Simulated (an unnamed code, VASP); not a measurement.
**InSe in two plane-wave programs**

Aim: how closely do two programs agree when they are given the same cell, functional and k mesh?

Program: the unnamed code. Level of theory: plane waves, with VASP 6.6.1 beside it; single point at PBEsol. Results are calculated unless marked as measured.

## 1. The starting structure

The structure is hexagonal, space group P-6m2 (No. 187). Conventional cell: a = 4.047 Å, b = 4.047 Å, c = 18.052 Å, α = 90.00°, β = 90.00°, γ = 120.00°. Nearest to In lie 3 Se at 2.65 Å and 1 In at 2.79 Å. Nearest to Se lie 3 In at 2.65 Å. Se has 3 In at 2.65 Å nearest. Farther neighbours and most contacts between anions are not listed.

Structure file:

```cif
data_structure
_symmetry_space_group_name_H-M 'P-6m2'
_symmetry_Int_Tables_number 187
_cell_length_a 4.0473
_cell_length_b 4.0473
_cell_length_c 18.0521
_cell_angle_alpha 90.000
_cell_angle_beta 90.000
_cell_angle_gamma 120.000
_cell_volume 256.09
loop_
_atom_site_label
_atom_site_type_symbol
_atom_site_symmetry_multiplicity
_atom_site_Wyckoff_symbol
_atom_site_fract_x
_atom_site_fract_y
_atom_site_fract_z
_atom_site_occupancy
In1 In 2 h 0.33333 0.66667 0.07739 1
In2 In 2 g 0.00000 0.00000 0.42261 1
Se1 Se 2 h 0.33333 0.66667 0.35298 1
Se2 Se 2 i 0.66667 0.33333 0.14700 1
```

## 2. The unnamed code: single point, PBEsol

The unnamed code runs on its default PAW (the set named soft_2) files.

With cell and atoms fixed, the geometry can't cause a difference; cores, projectors, grids and the points listed under the comparison can.

Contents of input.yaml:

```yaml
crystal:
  lattice:
    - [4.0473293151, 0.0, 0.0]
    - [-2.0236646576, 3.5050900044, 0.0]
    - [0.0, 0.0, 18.05206491]
  atoms:
    - { symbol: In, position: [0.3333333333, 0.6666666667, 0.07739049] }
    - { symbol: In, position: [0.3333333333, 0.6666666667, 0.92260951] }
    - { symbol: In, position: [0.0, 0.0, 0.42260632] }
    - { symbol: In, position: [0.0, 0.0, 0.57739368] }
    - { symbol: Se, position: [0.3333333333, 0.6666666667, 0.35298428] }
    - { symbol: Se, position: [0.3333333333, 0.6666666667, 0.64701572] }
    - { symbol: Se, position: [0.6666666667, 0.3333333333, 0.14699993] }
    - { symbol: Se, position: [0.6666666667, 0.3333333333, 0.85300007] }
hamiltonian:
  xc: pbesol
  pseudopotentials: { kind: paw }
kpoints:
  mp_grid: { grid: [6, 6, 2] }
scf:
  occupations: { method: gaussian, width: 0.05 }
  n_extra_bands: 6
output:
  forces: true
  stress: true
  eigenvalues: true
```

The run is started by

```sh
dft run input.yaml --threads 4 --pin off --max-ram 9216MiB --backend cpu --events-out ev --progress --plain --runs-dir out
```

Numbers of over 12 decimals in the logs are rounded to 6 here.

The log of the run:

```text
scf.n_extra_bands = 6 over 58 filled bands (N_el = 116.0): the run solves 64 bands
Engine: dft, x86_64-unknown-linux-gnu
Pseudopotentials: kind: paw
Pseudopotential: In, paw, valence charge 13, recommended cutoff 420 eV (normal), In.paw
Pseudopotential: Se, paw, valence charge 16, recommended cutoff 420 eV (normal), Se.paw
Functional definition: PBEsol
  exchange = pbesol_x
  correlation = pbesol_c
Crystal: 8 atoms, lattice volume = 256.091 Å³
Basis set: ecut = 420 eV, 4981 PW (Γ), exchange–correlation on 60×60×250 points (8 copies of the dense FFT grid, shifted against one another)
Bands: 64, of which v1, the nominal top of the filled ones, is band 58 counted from 1 (57 counted from 0)
Symmetry: 12 space group operations
Space group: P-6m2 (ITA 187), of the structure as read, at distance tolerance 6.4e-5 Å
k-points: 14 of 72 (time reversal used)
Non-local potential: In, projectors of the file, l = 0: 2, l = 1: 2, l = 2: 2, l = 3: 2
Non-local potential: Se, projectors of the file, l = 0: 2, l = 1: 2, l = 2: 3, l = 3: 1
PAW form: soft (Blöchl's): semilocal exchange-correlation on the pseudo side does not see the compensation charge
PAW frozen core: In, regenerated for the run's functional, and the local potential with it (the file was generated under x = pbe(κ = 0.804, μ = 0.219515), c = pbe(β = 0.066725))
PAW frozen core: Se, regenerated for the run's functional, and the local potential with it (the file was generated under x = pbe(κ = 0.804, μ = 0.219515), c = pbe(β = 0.066725))
PAW one-centre angular grid: In, 590 points (default); XC on 64 Gauss nodes
PAW one-centre angular grid: Se, 590 points (default); XC on 64 Gauss nodes
Initial density: superposition of atomic densities (neutral atoms: chi_scale 0, normalization atom), corrected by the library's trained network
Initial wavefunctions: pseudopotential atomic-orbital guess
Functional: x = pbesol(κ = 0.804, μ = 0.123457), c = pbesol(β = 0.046)
SCF iter   1: F=—  HF=-43802.275390 eV  |F-HF|=—  |Δ(HF+E_count)|=         —  Δρ=4.08e-3  dr2=7.86e-2  ethr=1.77e-3  ⟨swp⟩=6.0  Hψ=3653  notcnv=0
preconditioner: auto → Resta (q_TF=auto, 2.391 Å⁻¹)  ε∞=3.6  [insulator: Δε(μ)=0.630 eV  Ē_g=12.602 eV  σ=0.050 eV  W_gap=1.00  n_scr=66 (ndim 8)  ℏωp=20.2 eV  f_vac=0.164  D(μ)=0.00/eV (n_scr^D=0)  ε∞_Penn≈3.6]
SCF iter   2: F=—  HF=-43802.256437 eV  |F-HF|=—  |Δ(HF+E_count)|=   1.90e-2  Δρ=1.45e-3  dr2=5.92e-3  ethr=6.78e-5  ⟨swp⟩=2.1  Hψ=1306  notcnv=0  defer=28
SCF iter   3: F=—  HF=-43802.255772 eV  |F-HF|=—  |Δ(HF+E_count)|=   6.65e-4  Δρ=5.72e-4  dr2=1.10e-3  ethr=5.10e-6  ⟨swp⟩=2.3  Hψ=1308  notcnv=0  defer=28
SCF iter   4: F=—  HF=-43802.255945 eV  |F-HF|=—  |Δ(HF+E_count)|=   1.73e-4  Δρ=1.73e-4  dr2=1.15e-4  ethr=9.51e-7  ⟨swp⟩=2.0  Hψ=1078  notcnv=0  defer=28
SCF iter   5: F=—  HF=-43802.256010 eV  |F-HF|=—  |Δ(HF+E_count)|=   6.47e-5  Δρ=4.72e-5  dr2=7.21e-6  ethr=9.90e-8  ⟨swp⟩=2.6  Hψ=1272  notcnv=0  defer=28
SCF iter   6: F=—  HF=-43802.255997 eV  |F-HF|=—  |Δ(HF+E_count)|=   1.27e-5  Δρ=1.06e-5  dr2=4.12e-7  ethr=6.21e-9  ⟨swp⟩=2.0  Hψ=1160  notcnv=0  defer=28
SCF iter   7: F=-43802.255998 eV  HF=-43802.255998 eV  |F-HF|=3.56e-8  |Δ(HF+E_count)|=   6.43e-7  Δρ=3.31e-6  dr2=4.99e-8  ethr=8.62e-11  ⟨swp⟩=9.9  Hψ=4030  notcnv=0
SCF 1 converged in 7 iterations: F = -43802.255998 eV  dr2 = 4.99e-8
  greatest PAW one-centre occupation: 1.000 electrons in one spin orbital (limit 2), on the Se atom at site 4 (counted from 0), in its partial waves of l = 2
SCF converged after 7 iterations
Free energy (F): -43802.255998 eV
Harris-Foulkes:  -43802.255998 eV  (|F-HF|=3.56e-8)
Internal energy: -43802.255998 eV  (E = F + TS)
E sigma→0 (E₀):  -43802.255998 eV
Fermi energy:    6.123779 eV
--- Per-component energies (eV) ---
  E_band       = -1962.388351
  E_kinetic    = 1444.458533
  E_local      = -16980.013587  (includes V_loc(G=0)·N_el)
  E_nonlocal   = -896.921456
  E_hartree    = 7799.816233
  E_xc         = -1264.603632
  E_vxc        = -788.356947  (∫ρ·V_xc dr)
  E_paw        = -23808.289897  (= ΣΔE_a)
  E_vpaw       = -341.185450  (= ΣTr[D̂ρ^β])
  E_aug_tail   = -0.002316  (compensation charges beyond the density's cutoff)
  E_ewald      = -10101.677288
  E_core_change = 4.977412  (= ΣΔE_core)
  E_smearing   = -0.000000  (= −TS)
  E_closure    = 0.000000  (closes the sum)
  Σ components = -43802.255998   (vs F -43802.255998, Δ=0.00e0)
--- Forces (eV/Å), atoms counted from 1 ---
  atom   1  In    -0.00000000     0.00000000    -0.05994661
  atom   2  In    -0.00000000     0.00000000     0.05994661
  atom   3  In    -0.00000000     0.00000000     0.05968820
  atom   4  In    -0.00000000     0.00000000    -0.05968820
  atom   5  Se     0.00000000    -0.00000000    -0.01167550
  atom   6  Se     0.00000000    -0.00000000     0.01167550
  atom   7  Se     0.00000000     0.00000000     0.01172754
  atom   8  Se     0.00000000     0.00000000    -0.01172754
  max |Σ_I F_I| component: 1.85e-17 eV/Å
--- Stress (GPa, compression-positive) ---
       -0.883163       0.000000       0.000000
       -0.000000      -0.883163       0.000000
        0.000000       0.000000      -0.552275
  P = ⅓ Tr σ = -0.7729 GPa (-7.729 kbar)
--- Band table (eV; the first three rows and the last of 14) ---
  k-point 0: bands = [... 54 lower, 4.8375, 4.8600, 4.8600, 5.8036, 6.4440, 7.2493, 7.9469, 7.9914, ... 2 higher]
  k-point 1: bands = [... 54 lower, 4.8432, 4.8432, 5.2313, 5.2435, 6.9302, 6.9457, 7.9723, 7.9793, ... 2 higher]
  k-point 2: bands = [... 54 lower, 4.5263, 4.5966, 5.1121, 5.6790, 7.6016, 7.9715, 8.6165, 8.7380, ... 2 higher]
  k-point 13: bands = [... 54 lower, 3.9406, 4.0343, 4.2518, 4.3425, 7.8495, 7.9044, 8.4115, 8.4852, ... 2 higher]
```

Elapsed: 3.4 s, on 4 threads of Intel Xeon Platinum 8375C at 2.90GHz (Ice Lake), shared host; peak memory 0.82 GiB.

The run ends at a pressure of -0.77 GPa, with forces up to 0.060 eV/Å.

## 3. VASP: single point, PBEsol

The same cell, functional, mesh and smearing now go to VASP, with its own data sets and cutoff.

Lines of VASP's logs that name or quote its potential files are left out.

Contents of INCAR:

```
SYSTEM = InSe
PREC = Accurate
ENCUT = 400
EDIFF = 1E-05
NELM = 100
ISMEAR = 0
SIGMA = 0.05
LREAL = .FALSE.
ALGO = Normal
GGA = PS
NBANDS = 47
LORBIT = 11
LWAVE = .FALSE.
LCHARG = .FALSE.
KPAR = 4
```

Contents of POSCAR:

```
InSe
1.0
    4.0473293151      0.0000000000      0.0000000000
   -2.0236646576      3.5050900044      0.0000000000
    0.0000000000      0.0000000000     18.0520649100
In Se
4 4
Direct
    0.3333333333      0.6666666667      0.0773904900
    0.3333333333      0.6666666667      0.9226095100
    0.0000000000      0.0000000000      0.4226063200
    0.0000000000      0.0000000000      0.5773936800
    0.3333333333      0.6666666667      0.3529842800
    0.3333333333      0.6666666667      0.6470157200
    0.6666666667      0.3333333333      0.1469999300
    0.6666666667      0.3333333333      0.8530000700
```

Contents of KPOINTS:

```
Automatic mesh
0
Gamma
6 6 2
0 0 0
```

Potentials, in the order of the species: In_d and Se (PBE family, release 64).

The run is started by

```sh
mpirun -np 4 vasp_std
```

The log of the run:

```text
[banner, memory and clock lines left out]
running    4 mpi-ranks, on    1 nodes
 distrk:  each k-point on    1 cores,    4 groups
 distr:  one band on    1 cores,    1 groups

 POSCAR found type information on POSCAR InSe
 POSCAR found :  2 types and       8 ions
|                                                                             |
|               ----> ADVICE to this user running VASP <----                  |
|                                                                             |
|     You enforced a specific xc type in the INCAR file but a different       |
|     [... a line on the potential file left out ...]
|     I HOPE YOU KNOW WHAT YOU ARE DOING!                                     |
|                                                                             |

 LDA part: xc-table for (Slater+PW92), standard interpolation
 POSCAR, INCAR and KPOINTS ok, starting setup
 FFT: planning ... GRIDC
 FFT: planning ... GRID_SOFT
 FFT: planning ... GRID
 WAVECAR not read
 entering main loop
       N       E                     dE             d eps       ncg     rms          rms(c)
DAV:   1     0.703062134019E+03    0.70306E+03   -0.29439E+04  1316   0.146E+03
DAV:   2     0.707116384598E+02   -0.63235E+03   -0.61348E+03  1332   0.408E+02
DAV:   3    -0.260163435529E+02   -0.96728E+02   -0.94173E+02  1633   0.180E+02
DAV:   4    -0.318577434753E+02   -0.58414E+01   -0.58080E+01  1553   0.450E+01
DAV:   5    -0.320774081336E+02   -0.21966E+00   -0.21960E+00  1687   0.857E+00    0.954E+00
DAV:   6    -0.311890308556E+02    0.88838E+00   -0.15099E+00  1746   0.169E+01    0.548E+00
DAV:   7    -0.311348004286E+02    0.54230E-01   -0.93383E-01  1925   0.599E+00    0.130E+00
DAV:   8    -0.311252194322E+02    0.95810E-02   -0.10511E-01  1937   0.325E+00    0.918E-01
DAV:   9    -0.311263033075E+02   -0.10839E-02   -0.16538E-02  1565   0.512E-01    0.344E-01
DAV:  10    -0.311263511136E+02   -0.47806E-04   -0.15435E-03  2090   0.384E-01    0.184E-01
DAV:  11    -0.311265894194E+02   -0.23831E-03   -0.80084E-04  1715   0.176E-01    0.578E-02
DAV:  12    -0.311265719455E+02    0.17474E-04   -0.76790E-05  1530   0.727E-02    0.336E-02
DAV:  13    -0.311265852022E+02   -0.13257E-04   -0.24724E-05  1171   0.267E-02    0.147E-02
DAV:  14    -0.311265859082E+02   -0.70596E-06   -0.84572E-06   938   0.378E-02
   1 F= -.31126586E+02 E0= -.31126586E+02  d E =-.502161E-15
```

From OUTCAR (step 3):

```text
ion  position               nearest neighbor table
   1  0.333  0.667  0.077-   7 2.65   7 2.65   7 2.65   2 2.79
   2  0.333  0.667  0.923-   8 2.65   8 2.65   8 2.65   1 2.79
   3  0.000  0.000  0.423-   5 2.65   5 2.65   5 2.65   4 2.79
   4  0.000  0.000  0.577-   6 2.65   6 2.65   6 2.65   3 2.79
   5  0.333  0.667  0.353-   3 2.65   3 2.65   3 2.65
   6  0.333  0.667  0.647-   4 2.65   4 2.65   4 2.65
   7  0.667  0.333  0.147-   1 2.65   1 2.65   1 2.65
   8  0.667  0.333  0.853-   2 2.65   2 2.65   2 2.65

  LATTYP: Found a hexagonal cell.
 ALAT       =     4.0473293151
 C/A-ratio  =     4.4602411874

 Subroutine GETGRP returns: Found 12 space group operations
 (whereof 12 operations were pure point group operations)

The static configuration has the point symmetry D_3h.

 Found     14 irreducible k-points:

   k-points           NKPTS =     14   k-points in BZ     NKDIM =     14   number of bands    NBANDS=     47

   dimension x,y,z NGX =    28 NGY =   28 NGZ =  120
   dimension x,y,z NGXF=    56 NGYF=   56 NGZF=  240

   ENCUT  =  400.0 eV  29.40 Ry    5.42 a.u.   6.60  6.60 29.44*2*pi/ulx,y,z

   NELECT =      76.0000    total number of electrons

 k-points in reciprocal lattice and weights: Automatic mesh
   0.00000000  0.00000000  0.00000000       0.014
   0.16666667  0.00000000  0.00000000       0.083
   0.33333333  0.00000000  0.00000000       0.083
   0.50000000  0.00000000  0.00000000       0.042
   0.16666667  0.16666667  0.00000000       0.083
   0.33333333  0.16666667  0.00000000       0.167
   0.33333333  0.33333333  0.00000000       0.028
   0.00000000  0.00000000  0.50000000       0.014
   0.16666667  0.00000000  0.50000000       0.083
[...]
0.33333333  0.16666667  0.50000000       0.167
   0.33333333  0.33333333  0.50000000       0.028

 average (electrostatic) potential at core
       1 -97.8078       2 -97.8078       3 -97.8111       4 -97.8111       5 -54.8166
       6 -54.8166       7 -54.8126       8 -54.8126

 E-fermi :   3.1681

 k-point     1 :       0.0000    0.0000    0.0000
  band No.  band energies     occupation
    ...
     34       1.9074      2.00000
     35       1.9358      2.00000
     36       1.9564      2.00000
     37       1.9564      2.00000
     38       2.9065      2.00000
     39       3.5330      0.00000
     40       4.3360      0.00000
     41       5.0375      0.00000
     42       5.0781      0.00000
     43       7.3349      0.00000
    ...

 k-point     2 :       0.1667    0.0000    0.0000
  band No.  band energies     occupation
    ...
     34       1.5762      2.00000
     35       1.6222      2.00000
     36       1.6925      2.00000
     37       2.2138      2.00000
     38       2.7833      2.00000
     39       4.6948      0.00000
     40       5.0631      0.00000
     41       5.7087      0.00000
     42       5.8275      0.00000
     43       6.6782      0.00000
    ...

 k-point     3 :       0.3333    0.0000    0.0000
  band No.  band energies     occupation
    ...
     34       1.0653      2.00000
     35       1.1479      2.00000
     36       1.2345      2.00000
     37       2.0263      2.00000
     38       2.1673      2.00000
     39       4.6676      0.00000
     40       4.8726      0.00000
     41       5.0504      0.00000
     42       5.0640      0.00000
     43       6.8545      0.00000
    ...

  Total       -1.3700442     -1.3700442     -0.8640718      0.0000000      0.0000000     -0.0000000
  in kB       -8.5713759     -8.5713759     -5.4058725      0.0000000      0.0000000     -0.0000000
  external PRESSURE =      -7.5162081 kB  Pullay stress =       0.0000000 kB

  energy-cutoff  :      400.00
  volume of cell :      256.09
      direct lattice vectors                 reciprocal lattice vectors
     4.047329315  0.000000000  0.000000000     0.247076510  0.142649689  0.000000000
    -2.023664658  3.505090004  0.000000000     0.000000000  0.285299379  0.000000000
     0.000000000  0.000000000 18.052064910     0.000000000  0.000000000  0.055395325

 POSITION                                       TOTAL-FORCE (eV/Angst)
 -----------------------------------------------------------------------------------
     -0.00000      2.33673      1.39706         0.000000     -0.000000     -0.076874
     -0.00000      2.33673     16.65501         0.000000      0.000000      0.076874
      0.00000      0.00000      7.62892         0.000000     -0.000000      0.076014
      0.00000      0.00000     10.42315         0.000000     -0.000000     -0.076014
     -0.00000      2.33673      6.37210        -0.000000     -0.000000     -0.032799
     -0.00000      2.33673     11.67997        -0.000000      0.000000      0.032799
      2.02366      1.16836      2.65365         0.000000      0.000000      0.033226
      2.02366      1.16836     15.39841         0.000000     -0.000000     -0.033226
 -----------------------------------------------------------------------------------
    total drift:                                0.000001     -0.000000     -0.000000

  FREE ENERGIE OF THE ION-ELECTRON SYSTEM (eV)
  ---------------------------------------------------
  free  energy   TOTEN  =       -31.1265859082 eV

  energy  without entropy=      -31.1265859082  energy(sigma->0) =      -31.12658591

 total charge
# of ion       s       p       d       tot
------------------------------------------
    1        0.858   0.663   9.883  11.404
    2        0.858   0.663   9.883  11.404
    3        0.858   0.663   9.883  11.404
    4        0.858   0.663   9.883  11.404
    5        1.472   2.323   0.021   3.817
    6        1.472   2.323   0.021   3.817
    7        1.472   2.323   0.021   3.817
    8        1.472   2.323   0.021   3.817
--------------------------------------------------
tot          9.320  11.945  39.619  60.885

[... 3 further parts left out ...]
```

The run ends at a pressure of -0.75 GPa, with forces up to 0.077 eV/Å.

## 4. Comparison

Known differences besides the PAW data sets themselves: the data sets hold 116 valence electrons in the unnamed code (default PAW (the set named soft_2) files) and 76 in VASP; the cutoff is 420 eV in the unnamed code and 400 eV in VASP; the unnamed code makes its cores anew for this functional, VASP keeps those of its PBE data sets; VASP leaves aspherical gradient terms in its spheres out (LASPH is not set), the unnamed code keeps them. Total energies have different zeros and are not compared.

Both answers:

```
              quantity  unnamed  VASP  difference
        pressure (GPa)   -0.77  -0.75       -0.02
gap on the k mesh (eV)   0.640  0.626      +0.014
```

Forces (eV/Å; atoms numbered as in POSCAR):

```
atom       unnamed x, y, z          VASP x, y, z
 In1  0.000, 0.000, -0.060  0.000, 0.000, -0.077
 In2   0.000, 0.000, 0.060   0.000, 0.000, 0.077
 In3   0.000, 0.000, 0.060   0.000, 0.000, 0.076
 In4  0.000, 0.000, -0.060  0.000, 0.000, -0.076
 Se5  0.000, 0.000, -0.012  0.000, 0.000, -0.033
 Se6   0.000, 0.000, 0.012   0.000, 0.000, 0.033
 Se7   0.000, 0.000, 0.012   0.000, 0.000, 0.033
 Se8  0.000, 0.000, -0.012  0.000, 0.000, -0.033
```

The forces differ by 11 meV/Å r.m.s., which is 32.5 % of the r.m.s. force of 0.03 eV/Å (both taken over all components). The unnamed code's pressure holds a Pulay correction of 0.03 GPa; VASP's holds none.

## 5. Results

```yaml
r_m_s_force_difference_single_point_pbesol: 11 meV/Å
```

**Reading.** The r.m.s. force difference is 11 meV/Å (single point, PBEsol), within the 12 meV/Å picked in this series as the mark of a large difference. 1 further run on this material is not shown. How closely two codes agree says nothing of how well the functional describes the real material.

[Lines on the potential files, build, host, timing and source positions are cut from VASP's logs without a mark.]

[Logs are printed without paths, hosts, clocks, repeated set-up lines and the standing remarks that a program may print on its own settings, such as how far it seeks lower states.]

[Hosts, paths, dates, database ids (printed as entryN), source tags and the programs' standing remarks are cut or masked in the printed files.]
